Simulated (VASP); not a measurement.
# LaSb in VASP: further runs

LaSb is run at these levels: PBEsol; tasks: single point.

All numbers are computed with VASP 6.6.1; they aren't measurements. Logs are shortened: lines on timing, memory, paths and dates and some standing lists are left out, and cuts for length are marked.

### Step 1. The cell of the first run

Symmetry: Fm-3m, No. 225, cubic system. Conventional cell: a = 6.512 Å, b = 6.512 Å, c = 6.512 Å, α = 90.00°, β = 90.00°, γ = 90.00°. La (site symmetry m-3m) has 6 Sb at 3.26 Å within 4.3 Å. Within 4.3 Å of Sb (site symmetry m-3m) lie 6 La at 3.26 Å.

### Step 2. Single point, PBEsol (volume scaled by 1.01)

Input file INCAR:

```
PREC = Accurate ; ENCUT = 520
EDIFF = 1E-6 ; ISMEAR = -1
SIGMA = 0.05 ; LREAL = F
LASPH = T ; NELM = 80
ALGO = Normal ; ISIF = 2
LWAVE = F ; LCHARG = T
GGA = PS ; LELF = T
LVHAR = T ; NBANDS = 15
```

Input file KPOINTS:

```
Automatic mesh
0
Gamma
  10 10 10
```

Input file POSCAR:

```
LaSb
1.0
    0.0000000000      3.2557808101      3.2557808101
    3.2557808101      0.0000000000      3.2557808101
    3.2557808101      3.2557808101      0.0000000000
La Sb
1 1
Direct
    0.0000000000      0.0000000000      0.0000000000
    0.5000000000      0.5000000000      0.5000000000
```

Potentials or basis: VASP PAW PBE potentials, release 64 (La, Sb).

Started as:

```
cat potpaw_PBE.64/La/POTCAR potpaw_PBE.64/Sb/POTCAR > POTCAR
mpirun -np 1 vasp_std > vasp.out
```

OUTCAR:

```text
PREC = Accurate
   ENCUT = 520
   EDIFF = 1E-6
   ISMEAR = -1
   LREAL = F
   LASPH = T
   NELM = 80
   ISIF = 2
   GGA = PS

 ion  position               nearest neighbor table
   1  0.000  0.000  0.000-   2 3.26   2 3.26   2 3.26   2 3.26   2 3.26   2 3.26
   2  0.500  0.500  0.500-   1 3.26   1 3.26   1 3.26   1 3.26   1 3.26   1 3.26

  LATTYP: Found a face centered cubic cell.
 ALAT       =     6.5115616202

  Lattice vectors:

 A1 = (   0.0000000000,   3.2557808101,   3.2557808101)
 A2 = (   3.2557808101,   0.0000000000,   3.2557808101)
 A3 = (   3.2557808101,   3.2557808101,   0.0000000000)

Analysis of symmetry for initial positions (statically):
=====================================================================
 Subroutine PRICEL returns:
 Original cell was already a primitive cell.

 Routine SETGRP: Setting up the symmetry group for a
 face centered cubic supercell.

 Subroutine GETGRP returns: Found 48 space group operations
 (whereof 48 operations were pure point group operations)
 out of a pool of 48 trial point group operations.

The static configuration has the point symmetry O_h .

Analysis of symmetry for dynamics (positions and initial velocities):
=====================================================================
 Subroutine PRICEL returns:
 Original cell was already a primitive cell.

 Routine SETGRP: Setting up the symmetry group for a
 face centered cubic supercell.

 Subroutine GETGRP returns: Found 48 space group operations
 (whereof 48 operations were pure point group operations)
 out of a pool of 48 trial point group operations.

The dynamic configuration has the point symmetry O_h .

 Subroutine INISYM returns: Found 48 space group operations
 (whereof 48 operations are pure point group operations),
 and found     1 'primitive' translations

----------------------------------------------------------------------------------------

                                     Primitive cell

  volume of cell :      69.0233

  direct lattice vectors                    reciprocal lattice vectors
     0.000000000  3.255780810  3.255780810    -0.153572992  0.153572992  0.153572992
     3.255780810  0.000000000  3.255780810     0.153572992 -0.153572992  0.153572992
     3.255780810  3.255780810  0.000000000     0.153572992  0.153572992 -0.153572992

  length of vectors
     4.604369378  4.604369378  4.604369378     0.265996225  0.265996225  0.265996225

  position of ions in fractional coordinates (direct lattice)
     0.000000000  0.000000000  0.000000000
     0.500000000  0.500000000  0.500000000

  ion indices of the primitive-cell ions
   primitive index   ion index
                 1           1
                 2           2

----------------------------------------------------------------------------------------

 KPOINTS: Automatic mesh

Automatic generation of k-mesh.
 Grid dimensions read from file:
 generate k-points for:   10   10   10

 Generating k-lattice:

  Cartesian coordinates                     Fractional coordinates (reciprocal lattice)
    -0.015357299  0.015357299  0.015357299     0.100000000  0.000000000  0.000000000
     0.015357299 -0.015357299  0.015357299     0.000000000  0.100000000  0.000000000
     0.015357299  0.015357299 -0.015357299     0.000000000  0.000000000  0.100000000

  Length of vectors
     0.026599622  0.026599622  0.026599622

  Shift w.r.t. Gamma in fractional coordinates (k-lattice)
     0.000000000  0.000000000  0.000000000

 Subroutine IBZKPT returns following result:
 ===========================================

 Found     47 irreducible k-points:

 Following reciprocal coordinates:
            Coordinates               Weight
  0.000000  0.000000  0.000000      1.000000
  0.100000  0.000000  0.000000      8.000000
  0.200000  0.000000  0.000000      8.000000
  0.300000  0.000000  0.000000      8.000000
  0.400000  0.000000  0.000000      8.000000
  0.500000  0.000000  0.000000      4.000000
[... 16 lines left out ...]
  0.300000  0.300000  0.000000      6.000000
  0.400000  0.300000  0.000000     24.000000
 [... further k-points ...]
   k-points           NKPTS =     47   k-points in BZ     NKDIM =     47   number of bands    NBANDS=     15
   number of dos      NEDOS =    301   number of ions     NIONS =      2
   total plane-waves  NPLWV =  46656
   dimension x,y,z NGX =    36 NGY =   36 NGZ =   36
   dimension x,y,z NGXF=    72 NGYF=   72 NGZF=   72
   ions per type =               1   1
   NGX,Y,Z   is equivalent  to a cutoff of  13.00, 13.00, 13.00 a.u.
   NGXF,Y,Z  is equivalent  to a cutoff of  26.00, 26.00, 26.00 a.u.
 SYSTEM =  unknown system
   PREC   = accura    normal or accurate (medium, high low for compatibility)
   ISTART =      0    job   : 0-new  1-cont  2-samecut
   ICHARG =      2    charge: 1-file 2-atom 10-const
   ISPIN  =      1    spin polarized calculation?
   LNONCOLLINEAR =      F non collinear calculations
   LSORBIT =      F    spin-orbit coupling
[... 56 lines left out ...]
 Fermi energy:         6.4807694172

 k-point     1 :       0.0000    0.0000    0.0000
  band No.  band energies     occupation
      1     -26.0503      2.00000
      2      -9.6647      2.00000
      3      -9.6647      2.00000
      4      -9.6647      2.00000
      5      -2.4488      2.00000
      6       6.6999      0.02470
      7       6.6999      0.02470
      8       6.6999      0.02470
      9       7.7212      0.00000
     10       7.7212      0.00000
     11       7.7212      0.00000
     12       8.4290      0.00000
     13       8.4290      0.00000
     14       8.4727      0.00000
     15       8.8624      0.00000

 k-point     2 :       0.1000    0.0000    0.0000
  band No.  band energies     occupation
      1     -26.0487      2.00000
      2      -9.6987      2.00000
      3      -9.6660      2.00000
      4      -9.6660      2.00000
      5      -2.3428      2.00000
      6       6.1361      1.99797
      7       6.3534      1.85485
      8       6.3534      1.85485
      9       7.7844      0.00000
     10       7.8456      0.00000
     11       7.8456      0.00000
     12       8.5708      0.00000
     13       8.5796      0.00000
     14       8.5796      0.00000
     15       8.8636      0.00000

 k-point     3 :       0.2000    0.0000    0.0000
  band No.  band energies     occupation
      1     -26.0443      2.00000
      2      -9.7851      2.00000
      3      -9.6694      2.00000
      4      -9.6694      2.00000
      5      -2.0539      2.00000
      6       5.1339      2.00000
      7       5.7668      2.00000
      8       5.7668      2.00000
      9       7.8441      0.00000
     10       8.1151      0.00000
     11       8.1151      0.00000
     12       8.7066      0.00000
     13       8.7066      0.00000
     14       8.7108      0.00000
     15       8.8662      0.00000

 k-point     4 :       0.3000    0.0000    0.0000
  band No.  band energies     occupation
      1     -26.0389      2.00000
      2      -9.8874      2.00000
      3      -9.6735      2.00000
      4      -9.6735      2.00000
      5      -1.6639      2.00000
      6       4.1910      2.00000
      7       5.2715      2.00000
      8       5.2715      2.00000
      9       7.9947      0.00000
     10       8.3987      0.00000
     11       8.3987      0.00000
     12       8.7520      0.00000
     13       8.7520      0.00000
     14       8.7897      0.00000
     15       8.8697      0.00000
[... 307 lines left out ...]
 k-point    22 :      -0.2000    0.2000    0.0000
  band No.  band energies     occupation
      1     -26.0369      2.00000
      2      -9.8654      2.00000
      3      -9.7363      2.00000
      4      -9.6671      2.00000
      5      -1.6398      2.00000
      6       4.1344      2.00000
      7       5.1128      2.00000
      8       5.4916      2.00000
      9       8.1738      0.00000
     10       8.2274      0.00000
     11       8.5819      0.00000
     12       8.6473      0.00000
     13       8.7732      0.00000
     14       8.7905      0.00000
     15       8.8548      0.00000

 k-point    23 :       0.3000    0.3000    0.0000
  band No.  band energies     occupation
      1     -26.0348      2.00000
      2      -9.8389      2.00000
      3      -9.7271      2.00000
      4      -9.7271      2.00000
      5      -1.8271      2.00000
      6       4.3061      2.00000
      7       6.1334      1.99808
      8       6.1334      1.99808
      9       6.5721      0.27725
     10       8.6095      0.00000
     11       8.6519      0.00000
     12       8.6519      0.00000
     13       8.6865      0.00000
     14       8.7819      0.00000
     15       9.0665      0.00000

 k-point    24 :       0.4000    0.3000    0.0000
  band No.  band energies     occupation
      1     -26.0312      2.00000
      2      -9.8745      2.00000
      3      -9.7444      2.00000
      4      -9.7360      2.00000
      5      -1.7577      2.00000
      6       4.3784      2.00000
      7       5.6902      2.00000
      8       5.9664      1.99993
      9       6.8169      0.00240
     10       8.6323      0.00000
     11       8.6630      0.00000
     12       8.6975      0.00000
     13       8.7062      0.00000
     14       8.8040      0.00000
     15       8.9611      0.00000

 [... further k-points ...]
[... 5 lines left out ...]
  --------------------------------------------------------------------------------------
  -------------------------------------------------------------------------------------
  Total       -0.6415450     -0.6415450     -0.6415450     -0.0000000      0.0000000     -0.0000000
  in kB      -14.8916300    -14.8916300    -14.8916300     -0.0000000      0.0000000     -0.0000000
  external PRESSURE =     -14.8916300 kB  Pullay stress =       0.0000000 kB

 VOLUME and BASIS-vectors are now :
 -----------------------------------------------------------------------------
  energy-cutoff  :      520.00
  volume of cell :       69.02
      direct lattice vectors                 reciprocal lattice vectors
     0.000000000  3.255780810  3.255780810    -0.153572992  0.153572992  0.153572992
     3.255780810  0.000000000  3.255780810     0.153572992 -0.153572992  0.153572992
     3.255780810  3.255780810  0.000000000     0.153572992  0.153572992 -0.153572992

 POSITION                                       TOTAL-FORCE (eV/Angst)
 -----------------------------------------------------------------------------------
      0.00000      0.00000      0.00000         0.000000     -0.000000      0.000000
      3.25578      3.25578      3.25578        -0.000000      0.000000     -0.000000
 -----------------------------------------------------------------------------------
    total drift:                                0.000000      0.000000      0.000000

  FREE ENERGIE OF THE ION-ELECTRON SYSTEM (eV)
  ---------------------------------------------------
  free  energy   TOTEN  =       -12.4039989966 eV

  energy  without entropy=      -12.4021061744  energy(sigma->0) =      -12.40305259
```

It took 68 s on 1 thread of Intel Xeon 6975P-C (Granite Rapids), shared host; peak memory 0.24 GiB.

What came out:

| Item | Value |
| --- | --- |
| Free energy | -12.4040 eV |
| Pressure | -1.5 GPa |
| Band gap on the k mesh | zero (band 8 reaches 6.70 eV, above the bottom of band 9 at 6.20 eV) |

Caveat: the PAW data sets were made with another functional, which shifts forces and pressure a little; spin-orbit coupling is left out, which moves the levels of the heavy elements.

### Step 3. Single point, PBEsol (volume scaled by 1.02)

Input file INCAR:

```
SYSTEM = LaSb
PREC = Accurate
ENCUT = 520
EDIFF = 1E-6
ISMEAR = -1
SIGMA = 0.05
LREAL = .FALSE.
LASPH = .TRUE.
NELM = 60
ALGO = Normal
ISIF = 2
LWAVE = .FALSE.
LCHARG = .FALSE.
GGA = PS
NBANDS = 15
```

Input file KPOINTS:

```
Automatic mesh
0
G
  10 10 10
  0 0 0
```

Input file POSCAR:

```
LaSb
1.0
    0.0000000000      3.2664906925      3.2664906925
    3.2664906925      0.0000000000      3.2664906925
    3.2664906925      3.2664906925      0.0000000000
La Sb
1 1
Direct
    0.0000000000      0.0000000000      0.0000000000
    0.5000000000      0.5000000000      0.5000000000
```

Potentials or basis: VASP PAW PBE potentials, release 64 (La, Sb).

Started as:

```
cat potpaw_PBE.64/La/POTCAR potpaw_PBE.64/Sb/POTCAR > POTCAR
mpirun -np 1 vasp_std > vasp.out
```

It took 55 s on 1 thread of Intel Xeon 6975P-C (Granite Rapids), shared host; peak memory 0.25 GiB.

It converged, with:

```
Free energy            : -12.3966 eV
Pressure               : -2.0 GPa
Band gap on the k mesh : zero (band 8 reaches 6.60 eV, above the bottom of band 9 at 6.12 eV)
```

Levels at points of the mesh, in eV from the Fermi level:
```csv
k point,band 5,band 6,band 7,band 8,band 9,band 10,band 11,band 12
"(0.00, 0.00, 0.00)",-8.91,0.21,0.21,0.21,1.24,1.24,1.24,1.93
"(0.50, 0.00, 0.00)",-7.64,-3.21,-1.62,-1.62,1.83,2.07,2.07,2.26
"(0.50, 0.50, 0.00)",-8.34,-1.53,-0.29,-0.29,-0.27,2.14,2.17,2.21
```

Caveat: the PAW data sets were made with another functional, which shifts forces and pressure a little; spin-orbit coupling is left out, which moves the levels of the heavy elements.

### Step 4. Single point, PBEsol (volume scaled by 1.04)

Input file INCAR:

```
SYSTEM = LaSb
  PREC = Accurate
  ENCUT = 520
  EDIFF = 1E-6
  ISMEAR = -1
  SIGMA = 0.05
  LREAL = .FALSE.
  LASPH = .TRUE.
  NELM = 100
  ALGO = Normal
  ISIF = 2
  LWAVE = .FALSE.
  LCHARG = .FALSE.
  GGA = PS
  NBANDS = 15
```

Input file KPOINTS:

```
regular mesh
0
G
  10 10 10
  0 0 0
```

Input file POSCAR:

```
LaSb
1.0
    0.0000000000      3.2877022654      3.2877022654
    3.2877022654      0.0000000000      3.2877022654
    3.2877022654      3.2877022654      0.0000000000
La Sb
1 1
Direct
    0.0000000000      0.0000000000      0.0000000000
    0.5000000000      0.5000000000      0.5000000000
```

Started as:

```
cat potpaw_PBE.64/La/POTCAR potpaw_PBE.64/Sb/POTCAR > POTCAR
mpirun -np 1 vasp_std > vasp.out
```

Wall time 57 s (1 thread of Intel Xeon 6975P-C (Granite Rapids), shared host); peak memory 0.24 GiB.

The run converged. Its results:

```
Free energy            : -12.3758 eV
Pressure               : -2.9 GPa
Band gap on the k mesh : zero (band 8 reaches 6.41 eV, above the bottom of band 9 at 5.98 eV)
```

Levels at points of the mesh, in eV from the Fermi level:
```
           k point  band 6  band 7  band 8  band 9  band 10  band 11
(0.00, 0.00, 0.00)    0.20    0.20    0.20    1.24     1.24     1.24
(0.50, 0.00, 0.00)   -3.16   -1.58   -1.58    1.79     2.01     2.01
(0.50, 0.50, 0.00)   -1.54   -0.31   -0.31   -0.23     2.07     2.10
```

Caveat: the PAW data sets were made with another functional, which shifts forces and pressure a little; spin-orbit coupling is left out, which moves the levels of the heavy elements.

### Step 5. Single point, PBEsol (volume scaled by 1.06)

Input file INCAR:

```
SYSTEM = LaSb
ALGO = Normal
EDIFF = 1E-7
ENCUT = 520
GGA = PS
ISIF = 2
ISMEAR = -1
LASPH = .True.
LCHARG = .False.
LREAL = .False.
LWAVE = .False.
NBANDS = 15
NELM = 60
PREC = Accurate
SIGMA = 0.05
```

Input file KPOINTS:

```
k-points
0
Gamma
  10 10 10
  0 0 0
```

Input file POSCAR:

```
LaSb
1.0
    0.0000000000      3.3086436088      3.3086436088
    3.3086436088      0.0000000000      3.3086436088
    3.3086436088      3.3086436088      0.0000000000
La Sb
1 1
Direct
    0.0000000000      0.0000000000      0.0000000000
    0.5000000000      0.5000000000      0.5000000000
```

Started as:

```
cat potpaw_PBE.64/La/POTCAR potpaw_PBE.64/Sb/POTCAR > POTCAR
mpirun -np 1 vasp_std > vasp.out
```

Run time: 73 s. Hardware: 1 thread of Intel Xeon 6975P-C (Granite Rapids), shared host; peak memory 0.24 GiB.

Results (log left out):

* Free energy: -12.3476 eV
* Pressure: -3.7 GPa
* Band gap on the k mesh: zero (band 8 reaches 6.23 eV, above the bottom of band 9 at 5.84 eV)

Levels at points of the mesh, in eV from the Fermi level:
```tsv
k point	band 5	band 6	band 7	band 8	band 9	band 10	band 11	band 12
(0.00, 0.00, 0.00)	-8.81	0.18	0.18	0.18	1.24	1.24	1.24	1.85
(0.50, 0.00, 0.00)	-7.67	-3.11	-1.55	-1.55	1.74	1.95	1.95	2.11
(0.50, 0.50, 0.00)	-8.26	-1.55	-0.33	-0.33	-0.20	2.00	2.03	2.07
```

Caveat: the PAW data sets were made with another functional, which shifts forces and pressure a little; spin-orbit coupling is left out, which moves the levels of the heavy elements.

### Step 6. Single point, PBEsol (zz strain of -2 %)

Input file INCAR:

```
SYSTEM = LaSb
PREC = Accurate
ENCUT = 520
EDIFF = 1E-6
ISMEAR = -1
SIGMA = 0.05
LREAL = .False.
LASPH = .True.
NELM = 60
ALGO = Normal
ISIF = 2
LWAVE = .False.
LCHARG = .True.
GGA = PS
LELF = .True.
LVHAR = .True.
NBANDS = 15
```

Input file KPOINTS:

```
Automatic mesh
0
Gamma
  10 10 10
  0 0 0
```

Input file POSCAR:

```
LaSb
1.0
    0.0000000000      3.2450000000      3.1801000000
    3.2450000000      0.0000000000      3.1801000000
    3.2450000000      3.2450000000      0.0000000000
La Sb
1 1
Direct
    0.0000000000      0.0000000000      0.0000000000
    0.5000000000      0.5000000000      0.5000000000
```

Potentials or basis: VASP PAW PBE potentials, release 64 (La, Sb).

Started as:

```
cat potpaw_PBE.64/La/POTCAR potpaw_PBE.64/Sb/POTCAR > POTCAR
mpirun -np 1 vasp_std > vasp.out
```

Wall time 3.5 min (1 thread of AMD EPYC 7R13, shared host); peak memory 0.28 GiB.

The run converged. Its results:

```
Free energy            : -12.4051 eV
Pressure               : 0.2 GPa
Band gap on the k mesh : zero (band 8 reaches 7.05 eV, above the bottom of band 9 at 6.46 eV)
```

Stress tensor (GPa, compression positive):
```
-0.70  0.00  0.00
 0.00 -0.70  0.00
 0.00  0.00  2.03
```

Levels at points of the mesh, in eV from the Fermi level:
```
           k point  band 4  band 5  band 6  band 7  band 8  band 9  band 10  band 11  band 12  band 13
(0.00, 0.00, 0.00)  -16.05   -9.00    0.22    0.22    0.29    1.19     1.19     1.34     1.94     2.03
(0.50, 0.00, 0.00)  -16.06   -7.61   -3.31   -1.69   -1.68    1.92     2.20     2.21     2.41     2.42
(0.50, 0.50, 0.00)  -16.16   -8.41   -1.41   -0.35   -0.30   -0.30     2.27     2.30     2.37     2.37
(0.50, 0.00, 0.50)  -16.14   -8.42   -1.55   -0.34   -0.26   -0.19     2.28     2.32     2.35     2.36
```

Caveat: the cell differs from its parent crystal (zz strain of -2 %); the PAW data sets were made with another functional, which shifts forces and pressure a little; spin-orbit coupling is left out, which moves the levels of the heavy elements.

### Step 7. Summary

```tsv
cell	gap on the mesh (eV)	pressure (GPa)
a = 4.604 Å, angles 60.0°, 2 atoms	none	-1.5
a = 4.620 Å, angles 60.0°, 2 atoms	none	-2.0
a = 4.650 Å, angles 60.0°, 2 atoms	none	-2.9
a = 4.679 Å, angles 60.0°, 2 atoms	none	-3.7
a = 4.543, b = 4.543, c = 4.589 Å, angles 59.7, 59.7, 60.7°, 2 atoms	none	0.2
```

Alike in all rows: task single point; level PBEsol; potentials or basis VASP PAW PBE potentials, release 64 (La, Sb); no spin polarisation; k mesh 10 × 10 × 10; cutoff (eV) 520; smearing fermi-dirac 0.05 eV.

Caveats: the PAW data sets were made with another functional, which shifts forces and pressure a little; spin-orbit coupling is left out, which moves the levels of the heavy elements.

Absolute energies hang on the potentials; compare differences alone.
